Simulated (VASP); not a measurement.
# YSi2Pd2 (I4/mmm) in VASP: single point with r2SCAN

Aim: the single point of YSi2Pd2 with r2SCAN.

Everything below comes from runs of VASP 6.6.1. Logs are shortened: lines on timing, memory, paths and dates and some standing lists are left out, and cuts for length are marked.

### 1 The cell of the first run

Symmetry: I4/mmm, No. 139, tetragonal system. Conventional cell: a = 4.137 Å, b = 4.137 Å, c = 9.918 Å, α = 90.00°, β = 90.00°, γ = 90.00°. Y (site symmetry 4/mmm) has 10 Si at 3.15 to 3.80 Å and 8 Pd at 3.23 Å and 4 Y at 4.14 Å within 4.2 Å. Within 3.2 Å of Si (site symmetry 4mm) lie 1 Si at 2.32 Å and 4 Pd at 2.45 Å and 4 Y at 3.15 Å. Pd (site symmetry -4m2) has 4 Si at 2.45 Å and 4 Pd at 2.93 Å and 4 Y at 3.23 Å within 3.3 Å.

### 2 Single point, r2SCAN

Contents of POSCAR:

```
YSi2Pd2
1.0
   -2.0683923955      2.0683923955      4.9591496196
    2.0683923955     -2.0683923955      4.9591496196
    2.0683923955      2.0683923955     -4.9591496196
Y Si Pd
1 2 2
Direct
    0.0000000000      0.0000000000      0.0000000000
    0.3828259089      0.3828259089      0.0000000000
    0.6171740911      0.6171740911      0.0000000000
    0.7500000000      0.2500000000      0.5000000000
    0.2500000000      0.7500000000      0.5000000000
```

Contents of INCAR.step1:

```
  ALGO = Normal
  EDIFF = 1E-4
  ENCUT = 520
  GGA = PE
  ISMEAR = 0
  LASPH = True
  LCHARG = False
  LREAL = False
  LWAVE = True
  NBANDS = 28
  NELM = 60
  PREC = Accurate
  SIGMA = 0.1
```

Contents of INCAR.step2:

```
  ALGO = Normal
  EDIFF = 1E-6
  ENCUT = 520
  ISIF = 2
  ISMEAR = 0
  ISTART = 1
  LASPH = True
  LCHARG = False
  LMIXTAU = True
  LREAL = False
  LWAVE = False
  METAGGA = R2SCAN
  NBANDS = 28
  NELM = 60
  PREC = Accurate
  SIGMA = 0.1
```

Contents of KPOINTS:

```
k-points
0
Gamma
  12 12 12
```

Potentials or basis: VASP PAW PBE potentials, release 64 (Y_sv, Si, Pd).

On the command line:

```sh
$ cat potpaw_PBE.64/Y_sv/POTCAR potpaw_PBE.64/Si/POTCAR potpaw_PBE.64/Pd/POTCAR > POTCAR
$ cp INCAR.step1 INCAR
$ mpirun -np 1 vasp_std > vasp.out
$ cp INCAR.step2 INCAR
$ mpirun -np 1 vasp_std > vasp.out
```

OUTCAR:

```text
EDIFF = 1E-6
   ENCUT = 520
   ISIF = 2
   ISMEAR = 0
   ISTART = 1
   LASPH = True
   LREAL = False
   METAGGA = R2SCAN
   NELM = 60
   PREC = Accurate

 ion  position               nearest neighbor table
   1  0.000  0.000  0.000-   3 3.15   3 3.15   3 3.15   2 3.15   3 3.15   2 3.15   2 3.15   2 3.15
                             5 3.23   4 3.23   5 3.23   4 3.23   4 3.23   4 3.23   5 3.23   5 3.23
   2  0.383  0.383  0.000-   3 2.32   4 2.45   5 2.45   5 2.45   4 2.45   1 3.15   1 3.15   1 3.15
                             1 3.15
   3  0.617  0.617  0.000-   2 2.32   4 2.45   5 2.45   4 2.45   5 2.45   1 3.15   1 3.15   1 3.15
                             1 3.15
   4  0.750  0.250  0.500-   2 2.45   3 2.45   2 2.45   3 2.45   5 2.93   5 2.93   5 2.93   5 2.93
                             1 3.23   1 3.23   1 3.23   1 3.23
   5  0.250  0.750  0.500-   2 2.45   3 2.45   2 2.45   3 2.45   4 2.93   4 2.93   4 2.93   4 2.93
                             1 3.23   1 3.23   1 3.23   1 3.23

  LATTYP: Found a body centered tetragonal cell.
 ALAT       =     4.1367847910
 C/A-ratio  =     2.3975864688

  Lattice vectors:

 A1 = (  -2.0683923955,   2.0683923955,   4.9591496196)
 A2 = (   2.0683923955,  -2.0683923955,   4.9591496196)
 A3 = (   2.0683923955,   2.0683923955,  -4.9591496196)

Analysis of symmetry for initial positions (statically):
=====================================================================
 Subroutine PRICEL returns:
 Original cell was already a primitive cell.

 Routine SETGRP: Setting up the symmetry group for a
 body centered tetragonal supercell.

 Subroutine GETGRP returns: Found 16 space group operations
 (whereof 16 operations were pure point group operations)
 out of a pool of 16 trial point group operations.

The static configuration has the point symmetry D_4h.

Analysis of symmetry for dynamics (positions and initial velocities):
=====================================================================
 Subroutine PRICEL returns:
 Original cell was already a primitive cell.

 Routine SETGRP: Setting up the symmetry group for a
 body centered tetragonal supercell.

 Subroutine GETGRP returns: Found 16 space group operations
 (whereof 16 operations were pure point group operations)
 out of a pool of 16 trial point group operations.

The dynamic configuration has the point symmetry D_4h.

 Subroutine INISYM returns: Found 16 space group operations
 (whereof 16 operations are pure point group operations),
 and found     1 'primitive' translations

----------------------------------------------------------------------------------------

                                     Primitive cell

  volume of cell :      84.8659

  direct lattice vectors                    reciprocal lattice vectors
    -2.068392396  2.068392396  4.959149620     0.000000000  0.241733629  0.100823738
     2.068392396 -2.068392396  4.959149620     0.241733629  0.000000000  0.100823738
     2.068392396  2.068392396 -4.959149620     0.241733629  0.241733629  0.000000000

  length of vectors
     5.757574068  5.757574068  5.757574068     0.261917112  0.261917112  0.341862977

  position of ions in fractional coordinates (direct lattice)
     0.000000000  0.000000000  0.000000000
     0.382825909  0.382825909  0.000000000
     0.617174091  0.617174091  0.000000000
     0.750000000  0.250000000  0.500000000
     0.250000000  0.750000000  0.500000000

  ion indices of the primitive-cell ions
   primitive index   ion index
                 1           1
                 2           2
                 3           3
                 4           4
                 5           5

----------------------------------------------------------------------------------------

 KPOINTS: k-points

Automatic generation of k-mesh.
 Grid dimensions read from file:
 generate k-points for:   12   12   12

 Generating k-lattice:

  Cartesian coordinates                     Fractional coordinates (reciprocal lattice)
     0.000000000  0.020144469  0.008401978     0.083333333  0.000000000  0.000000000
     0.020144469  0.000000000  0.008401978     0.000000000  0.083333333  0.000000000
     0.020144469  0.020144469  0.000000000     0.000000000  0.000000000  0.083333333

  Length of vectors
     0.021826426  0.021826426  0.028488581

  Shift w.r.t. Gamma in fractional coordinates (k-lattice)
     0.000000000  0.000000000  0.000000000

 Subroutine IBZKPT returns following result:
 ===========================================

 Found    163 irreducible k-points:

 Following reciprocal coordinates:
            Coordinates               Weight
  0.000000  0.000000  0.000000      1.000000
  0.083333 -0.000000  0.000000      8.000000
  0.166667  0.000000  0.000000      8.000000
  0.250000 -0.000000  0.000000      8.000000
  0.333333 -0.000000  0.000000      8.000000
  0.416667  0.000000  0.000000      8.000000
[... 16 lines left out ...]
  0.500000  0.166667  0.000000     16.000000
 -0.416667  0.166667 -0.000000     16.000000
 [... further k-points ...]
   k-points           NKPTS =    163   k-points in BZ     NKDIM =    163   number of bands    NBANDS=     28
   number of dos      NEDOS =    301   number of ions     NIONS =      5
   total plane-waves  NPLWV = 110592
   dimension x,y,z NGX =    48 NGY =   48 NGZ =   48
   dimension x,y,z NGXF=    96 NGYF=   96 NGZF=   96
   ions per type =               1   2   2
   NGX,Y,Z   is equivalent  to a cutoff of  13.86, 13.86, 13.86 a.u.
   NGXF,Y,Z  is equivalent  to a cutoff of  27.72, 27.72, 27.72 a.u.
 SYSTEM =  unknown system
   PREC   = accura    normal or accurate (medium, high low for compatibility)
   ISTART =      1    job   : 0-new  1-cont  2-samecut
   ICHARG =      0    charge: 1-file 2-atom 10-const
   ISPIN  =      1    spin polarized calculation?
   LNONCOLLINEAR =      F non collinear calculations
   LSORBIT =      F    spin-orbit coupling
   LASPH  =      T    aspherical Exc in radial PAW
   ENCUT  =  520.0 eV  38.22 Ry    6.18 a.u.  10.71 10.71 10.71*2*pi/ulx,y,z
   NELM   =     60;   NELMIN=  2; NELMDL=  0     # of ELM steps
   EDIFF  = 0.1E-05   stopping-criterion for ELM
   LREAL  =      F    real-space projection
   EDIFFG = 0.1E-04   stopping-criterion for IOM
   NSW    =      0    number of steps for IOM
   IBRION =     -1    ionic relax: 0-MD 1-quasi-New 2-CG
   NFREE  =      0    steps in history (QN), initial steepest desc. (CG)
   ISIF   =      2    stress and relaxation
   ISYM   =      2    0-nonsym 1-usesym 2-fastsym
   POTIM  = 0.5000    time-step for ionic-motion
   TEBEG  =    0.0;   TEEND  =   0.0 temperature during run
   PSTRESS=    0.0 pullay stress
   NELECT =      39.0000    total number of electrons
   NUPDOWN=      -1.0000    fix difference up-down
   EMIN   =  10.00;   EMAX   =-10.00  energy-range for DOS
   EFERMI =   0.00;   METHOD = LEGACY
   ISMEAR =     0;   SIGMA  =   0.10  broadening in eV -4-tet -1-fermi 0-gaus
   EFERMI_NEDOS =   21; number of points for ismear=-14 and -15
   IALGO  =     38    algorithm
   IMIX   =      4    mixing-type and parameters
     AMIX     =   0.40;   BMIX     =  1.00
     AMIX_MAG =   1.60;   BMIX_MAG =  1.00
  volume/ion in A,a.u.               =      16.97       114.54
  Fermi-wavevector in a.u.,A,eV,Ry     =   1.263335  2.387358 21.715122  1.596016
  Thomas-Fermi vector in A             =   2.396698
   LORBIT       =      0    0 simple, 1 ext, 2 COOP (PROOUT), +10 PAW based schemes
   METAGGA = R2SCAN    functional components
   LHFCALC =     F    Hartree Fock is set to
   AEXX    =    0.0000 exact exchange contribution
   IVDW    =     0    specifies the selected vdW correction
   LEPSILON=     F    determine dielectric tensor
   LRPA    =     F    only Hartree local field effects (RPA)
 non-spin polarized calculation
 Gauss-broadening in eV      SIGMA  =   0.10
  energy-cutoff  :      520.00
  volume of cell :       84.87
 maximum number of plane-waves:      2315
 NGX is ok and might be reduce to    48
   NGX = 21   NGY = 21   NGZ = 21

 number of electron      39.0000000 magnetization

 Free energy of the ion-electron system (eV)
  ---------------------------------------------------
  ext. energy  EPLUGINS =         0.00000000
  ---------------------------------------------------
  free energy    TOTEN  =       -88.67443502 eV

  energy without entropy =      -88.66502682  energy(sigma->0) =      -88.66973092

 E-fermi :   8.2732     XC(G=0): -12.3401

 val. band max:        8.2731807358   @ k =   0.3333  -0.0000   0.0000
 cond. band min:       8.2761984796   @ k =  -0.1667   0.1667   0.0000
 fundamental gap:      0.0030177438
 Fermi energy:         8.2732347448

 k-point     1 :       0.0000    0.0000    0.0000
  band No.  band energies     occupation
      1     -35.8960      2.00000
      2     -15.2715      2.00000
      3     -15.2007      2.00000
      4     -15.2007      2.00000
      5      -3.0536      2.00000
      6       0.2299      2.00000
[... 20 lines left out ...]
     27      13.9602      0.00000
     28      13.9602      0.00000

 k-point     2 :       0.0833   -0.0000    0.0000
  band No.  band energies     occupation
      1     -35.8957      2.00000
      2     -15.2712      2.00000
      3     -15.2073      2.00000
      4     -15.1999      2.00000
      5      -2.9855      2.00000
      6       0.2220      2.00000
[... 20 lines left out ...]
     27      13.5193      0.00000
     28      13.8852      0.00000

 k-point     3 :       0.1667    0.0000    0.0000
  band No.  band energies     occupation
      1     -35.8950      2.00000
      2     -15.2703      2.00000
      3     -15.2254      2.00000
      4     -15.1977      2.00000
      5      -2.7899      2.00000
      6       0.1984      2.00000
[... 616 lines left out ...]
      3     -15.2636      2.00000
      4     -15.2109      2.00000
      5      -1.7014      2.00000
      6       0.1107      2.00000
[... 20 lines left out ...]
     27      14.0872      0.00000
     28      14.8940      0.00000

 k-point    24 :      -0.4167    0.1667   -0.0000
  band No.  band energies     occupation
      1     -35.8914      2.00000
      2     -15.2868      2.00000
      3     -15.2634      2.00000
      4     -15.2119      2.00000
      5      -1.8529      2.00000
      6       0.2473      2.00000
[... 20 lines left out ...]
     27      13.9949      0.00000
     28      14.8082      0.00000

 [... further k-points ...]

------------------------ aborting loop because EDIFF is reached ----------------------------------------

  FORCE on cell =-STRESS in cart. coord.  units (eV):
  Direction    XX          YY          ZZ          XY          YZ          ZX
  --------------------------------------------------------------------------------------
  -------------------------------------------------------------------------------------
  Total        0.1176985      0.1176985      0.0846408      0.0000000     -0.0000000      0.0000000
  in kB        2.2220222      2.2220222      1.5979278      0.0000000     -0.0000000      0.0000000
  external PRESSURE =       2.0139907 kB  Pullay stress =       0.0000000 kB

 VOLUME and BASIS-vectors are now :
 -----------------------------------------------------------------------------
  energy-cutoff  :      520.00
  volume of cell :       84.87
      direct lattice vectors                 reciprocal lattice vectors
    -2.068392396  2.068392396  4.959149620     0.000000000  0.241733629  0.100823738
     2.068392396 -2.068392396  4.959149620     0.241733629  0.000000000  0.100823738
     2.068392396  2.068392396 -4.959149620     0.241733629  0.241733629  0.000000000

 POSITION                                       TOTAL-FORCE (eV/Angst)
 -----------------------------------------------------------------------------------
      0.00000      0.00000      0.00000         0.000000      0.000000      0.000000
      0.00000      0.00000      3.79698         0.000000      0.000000      0.033958
      0.00000      0.00000      6.12132        -0.000000     -0.000000     -0.033958
      0.00000      2.06839      2.47957         0.000000      0.000000      0.000000
      2.06839      0.00000      2.47957         0.000000      0.000000      0.000000
 -----------------------------------------------------------------------------------
    total drift:                                0.000000     -0.000000      0.000000

  FREE ENERGIE OF THE ION-ELECTRON SYSTEM (eV)
  ---------------------------------------------------
  free  energy   TOTEN  =       -88.6744350209 eV

  energy  without entropy=      -88.6650268180  energy(sigma->0) =      -88.66973092
```

Run time: 39 min. Hardware: 1 thread of Intel Xeon 8259CL, shared host; peak memory 0.67 GiB.

Results:

```yaml
Free_energy: -88.6744 eV
Pressure: 0.2 GPa
Largest_force: 0.034 eV/Å
Band_gap_on_the_k_mesh: zero (an odd number of electrons rules out a gap without spin polarisation)
```

Forces in eV/Å, atoms in the order of the input:
```
Y    0.000  0.000  0.000
Si   0.000  0.000  0.034
Si   0.000  0.000 -0.034
Pd   0.000  0.000  0.000
Pd   0.000  0.000  0.000
```

Caveat: the PAW data sets were made with another functional, which shifts forces and pressure a little.
